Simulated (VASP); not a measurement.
# CrTe2 (P-3m1) in VASP: notebook

Runs on CrTe2. Level: PBEsol. Tasks: single point.

Program: VASP 6.6.1. These are calculated values, not measurements. Logs are shortened: lines on timing, memory, paths and dates and some standing lists are left out, and cuts for length are marked.

### Step 1. The cell of the first run

It takes space group P-3m1 (No. 164, trigonal). Conventional cell: a = 3.863 Å, b = 3.863 Å, c = 6.200 Å, α = 90.00°, β = 90.00°, γ = 120.00°. Within 3.6 Å of Cr (site symmetry -3m) lie 6 Te at 2.71 Å. Te (site symmetry 3m) has 3 Cr at 2.71 Å within 3.6 Å.

### Step 2. Single point, PBEsol, collinear spin, ferromagnetic start

INCAR reads:

```
SYSTEM = CrTe2
PREC     = Accurate       ! precision mode
ENCUT    = 520            ! plane-wave cutoff, eV
EDIFF    = 1E-7           ! SCF threshold, eV
ISMEAR   = 0              ! smearing method
SIGMA    = 0.05           ! smearing width, eV
LREAL    = .FALSE.        ! projectors in reciprocal space
LASPH    = .TRUE.         ! aspherical terms in the spheres
NELM     = 150            ! most SCF steps
ALGO     = Normal         ! electronic algorithm
ISIF     = 2              ! what is computed and relaxed
LWAVE    = .FALSE.        ! write WAVECAR
LCHARG   = .FALSE.        ! write CHGCAR
ISPIN    = 2              ! spin polarisation
MAGMOM   = 3.29 0.07 0.07 ! initial moments
LORBIT   = 11             ! projections on sites
NUPDOWN  = 3.6            ! fixed moment
LMAXMIX  = 4              ! l up to which the mixer works
GGA      = PS             ! functional
NBANDS   = 23             ! bands
```

KPOINTS reads:

```
regular mesh
0
G
  8 8 4
  0 0 0
```

POSCAR reads:

```
CrTe2
1.0
    3.8632600000      0.0000000000      0.0000000000
   -1.9316300000      3.3456810000      0.0000000000
    0.0000000000      0.0000000000      6.1995530000
Cr Te
1 2
Direct
    0.0000000000      0.0000000000      0.5000000000
    0.3333333333      0.6666666667      0.2521250000
    0.6666666667      0.3333333333      0.7478750000
```

Potentials or basis: VASP PAW PBE potentials, release 64 (Cr_pv, Te).

Run with:

```bash
cat potpaw_PBE.64/Cr_pv/POTCAR potpaw_PBE.64/Te/POTCAR > POTCAR
mpirun -np 1 vasp_std > vasp.out
```

OUTCAR:

```text
SYSTEM = CrTe2
   PREC = Accurate
   ENCUT = 520
   EDIFF = 1E-7
   ISMEAR = 0
   LREAL = .FALSE.
   LASPH = .TRUE.
   NELM = 150
   ISIF = 2
   ISPIN = 2
   LORBIT = 11
   NUPDOWN = 3.6
   GGA = PS

 ion  position               nearest neighbor table
   1  0.000  0.000  0.500-   2 2.71   3 2.71   3 2.71   2 2.71   3 2.71   2 2.71
   2  0.333  0.667  0.252-   1 2.71   1 2.71   1 2.71
   3  0.667  0.333  0.748-   1 2.71   1 2.71   1 2.71

  LATTYP: Found a hexagonal cell.
 ALAT       =     3.8632600000
 C/A-ratio  =     1.6047465094

  Lattice vectors:

 A1 = (   3.8632600000,   0.0000000000,   0.0000000000)
 A2 = (  -1.9316300000,   3.3456810000,   0.0000000000)
 A3 = (   0.0000000000,   0.0000000000,   6.1995530000)

Analysis of symmetry for initial positions (statically):
=====================================================================
 Subroutine PRICEL returns:
 Original cell was already a primitive cell.

 Routine SETGRP: Setting up the symmetry group for a
 hexagonal supercell.

 Subroutine GETGRP returns: Found 12 space group operations
 (whereof 12 operations were pure point group operations)
 out of a pool of 24 trial point group operations.

The static configuration has the point symmetry D_3d.

Analysis of symmetry for dynamics (positions and initial velocities):
=====================================================================
 Subroutine PRICEL returns:
 Original cell was already a primitive cell.

 Routine SETGRP: Setting up the symmetry group for a
 hexagonal supercell.

 Subroutine GETGRP returns: Found 12 space group operations
 (whereof 12 operations were pure point group operations)
 out of a pool of 24 trial point group operations.

The dynamic configuration has the point symmetry D_3d.

Analysis of structural, dynamic, and magnetic symmetry:
=====================================================================
 Subroutine PRICEL returns:
 Original cell was already a primitive cell.

 Routine SETGRP: Setting up the symmetry group for a
 hexagonal supercell.

 Subroutine GETGRP returns: Found 12 space group operations
 (whereof 12 operations were pure point group operations)
 out of a pool of 24 trial point group operations.

The overall configuration has the point symmetry D_3d.

[... 113 lines left out ...]
   EMIN   =  10.00;   EMAX   =-10.00  energy-range for DOS
   EFERMI =   0.00;   METHOD = LEGACY
   ISMEAR =     0;   SIGMA  =   0.05  broadening in eV -4-tet -1-fermi 0-gaus
   EFERMI_NEDOS =   21; number of points for ismear=-14 and -15
   IALGO  =     38    algorithm
   IMIX   =      4    mixing-type and parameters
     AMIX     =   0.40;   BMIX     =  1.00
     AMIX_MAG =   1.60;   BMIX_MAG =  1.00
  volume/ion in A,a.u.               =      26.71       180.25
  Fermi-wavevector in a.u.,A,eV,Ry     =   1.095332  2.069877 16.323609  1.199751
  Thomas-Fermi vector in A             =   2.231653
   LORBIT       =     11    0 simple, 1 ext, 2 COOP (PROOUT), +10 PAW based schemes
   GGA     = PS    functional components
   LHFCALC =     F    Hartree Fock is set to
   AEXX    =    0.0000 exact exchange contribution
   IVDW    =     0    specifies the selected vdW correction
   LEPSILON=     F    determine dielectric tensor
   LRPA    =     F    only Hartree local field effects (RPA)
 spin polarized calculation
 Gauss-broadening in eV      SIGMA  =   0.05
  energy-cutoff  :      520.00
  volume of cell :       80.13
 maximum number of plane-waves:      2182
 NGX is ok and might be reduce to    30
   NGX = 15   NGY = 15   NGZ = 23

 number of electron      23.9999993 magnetization       3.5999964

 Free energy of the ion-electron system (eV)
  ---------------------------------------------------
  ext. energy  EPLUGINS =         0.00000000
  ---------------------------------------------------
  free energy    TOTEN  =       -17.30067532 eV

  energy without entropy =      -17.29717934  energy(sigma->0) =      -17.29892733

 E-fermi :   5.3801     XC(G=0):  -9.9163

 val. band max:        6.5935291904   @ k =   0.2500   0.0000   0.2500
 cond. band min:       5.4005466605   @ k =   0.1250   0.0000   0.2500
 fundamental gap:     -1.1929825299
 Fermi energy:         6.6014986025

 spin component 1

 k-point     1 :       0.0000    0.0000    0.0000
  band No.  band energies     occupation
      1     -37.5691      1.00000
      2     -37.5126      1.00000
      3     -37.5126      1.00000
      4      -6.4004      1.00000
      5      -4.5651      1.00000
      6       0.8845      1.00000
[... 613 lines left out ...]
     22      14.5836      0.00000
     23      14.9266      0.00000

 [... further k-points ...]

 spin component 2

 k-point     1 :       0.0000    0.0000    0.0000
  band No.  band energies     occupation
      1     -34.6207      1.00000
      2     -34.5140      1.00000
      3     -34.5140      1.00000
      4      -6.2038      1.00000
      5      -4.4415      1.00000
      6       1.2873      1.00000
[... 613 lines left out ...]
     22      15.4346      0.00000
     23      16.5673      0.00000

 [... further k-points ...]
[... 5 lines left out ...]
  --------------------------------------------------------------------------------------
  -------------------------------------------------------------------------------------
  Total       -0.6852652     -0.6852651     -1.5722665      0.0000000      0.0000000      0.0000000
  in kB      -13.7015732    -13.7015707    -31.4367677      0.0000000      0.0000000      0.0000000
  external PRESSURE =     -19.6133039 kB  Pullay stress =       0.0000000 kB

 VOLUME and BASIS-vectors are now :
 -----------------------------------------------------------------------------
  energy-cutoff  :      520.00
  volume of cell :       80.13
      direct lattice vectors                 reciprocal lattice vectors
     3.863260000  0.000000000  0.000000000     0.258848744  0.149446406  0.000000000
    -1.931630000  3.345681000  0.000000000     0.000000000  0.298892811  0.000000000
     0.000000000  0.000000000  6.199553000     0.000000000  0.000000000  0.161301952

 POSITION                                       TOTAL-FORCE (eV/Angst)
 -----------------------------------------------------------------------------------
      0.00000      0.00000      3.09978        -0.000000      0.000000      0.000000
     -0.00000      2.23045      1.56306         0.000000      0.000000      0.227919
      1.93163      1.11523      4.63649        -0.000000     -0.000000     -0.227919
 -----------------------------------------------------------------------------------
    total drift:                               -0.000000      0.000000      0.000000

  FREE ENERGIE OF THE ION-ELECTRON SYSTEM (eV)
  ---------------------------------------------------
  free  energy   TOTEN  =       -17.3006753158 eV

  energy  without entropy=      -17.2971793444  energy(sigma->0) =      -17.29892733

 total charge

# of ion       s       p       d       tot
------------------------------------------
    1        0.274   6.238   4.148  10.659
    2        1.386   1.939   0.037   3.362
    3        1.386   1.939   0.037   3.362
--------------------------------------------------
tot          3.046  10.115   4.222  17.384

 magnetization (x)

# of ion       s       p       d       tot
------------------------------------------
    1        0.042   0.056   2.952   3.050
    2        0.005   0.052   0.010   0.067
    3        0.005   0.052   0.010   0.067
--------------------------------------------------
tot          0.053   0.160   2.972   3.184
```

Wall time 97 s (1 thread of Intel Xeon Platinum 8559C (Emerald Rapids), shared host); peak memory 0.29 GiB.

What came out:

* Free energy: -17.3007 eV
* Pressure: -2.0 GPa
* Largest force: 0.228 eV/Å
* Net moment: 3.60 μB per cell
* Site moments: Cr +3.05; Te +0.07 μB
* Valence electrons inside the program's atomic spheres: Cr 10.66; Te 3.36

Forces in eV/Å, atoms in the order of the input:
```
Cr   0.000  0.000  0.000
Te   0.000  0.000  0.228
Te   0.000  0.000 -0.228
```

Caveat: the PAW data sets were made with another functional, which shifts forces and pressure a little; spin-orbit coupling is left out, which moves the levels of the heavy elements; this functional lacks dispersion, which binds the layers, so the pressure and a relaxed spacing across them are unreliable; the total moment is fixed, so each spin has its own Fermi level; a cell with one magnetic atom can't hold antiferromagnetic order, which such compounds often take.

### Step 3. Single point, PBEsol, collinear spin, ferrimagnetic start

INCAR reads:

```
SYSTEM = CrTe2
PREC = Accurate ; ENCUT = 520
EDIFF = 1E-7 ; ISMEAR = 0
SIGMA = 0.05 ; LREAL = .False.
LASPH = .True. ; NELM = 150
ALGO = Normal ; ISIF = 2
LWAVE = .False. ; LCHARG = .False.
ISPIN = 2 ; MAGMOM = 2.62 -0.24 -0.24
LORBIT = 11 ; NUPDOWN = 1.8
LMAXMIX = 4 ; GGA = PS
NBANDS = 23
```

KPOINTS reads:

```
Automatic mesh
0
Gamma
  8 8 4
  0 0 0
```

POSCAR is that of step 2.

Potentials or basis: VASP PAW PBE potentials, release 64 (Cr_pv, Te).

Run with:

```bash
cat potpaw_PBE.64/Cr_pv/POTCAR potpaw_PBE.64/Te/POTCAR > POTCAR
mpirun -np 1 vasp_std > vasp.out
```

Run time: 93 s. Hardware: 1 thread of Intel Xeon Platinum 8559C (Emerald Rapids), shared host; peak memory 0.29 GiB.

Results (log left out):

```yaml
Free_energy: -17.4614 eV
Pressure: -4.8 GPa
Largest_force: 0.195 eV/Å
Net_moment: 1.80 μB per cell
Site_moments: Cr +2.43; Te -0.25 μB
Valence_electrons_inside_the_program's_atomic_spheres: Cr 10.64; Te 3.36
```

Forces in eV/Å, atoms in the order of the input:
```
Cr   0.000  0.000  0.000
Te   0.000  0.000  0.195
Te   0.000  0.000 -0.195
```

Stress tensor (GPa, compression positive):
```
-5.42  0.00  0.00
 0.00 -5.42  0.00
 0.00  0.00 -3.54
```

Caveat: the PAW data sets were made with another functional, which shifts forces and pressure a little; spin-orbit coupling is left out, which moves the levels of the heavy elements; this functional lacks dispersion, which binds the layers, so the pressure and a relaxed spacing across them are unreliable; the total moment is fixed, so each spin has its own Fermi level; a cell with one magnetic atom can't hold antiferromagnetic order, which such compounds often take.
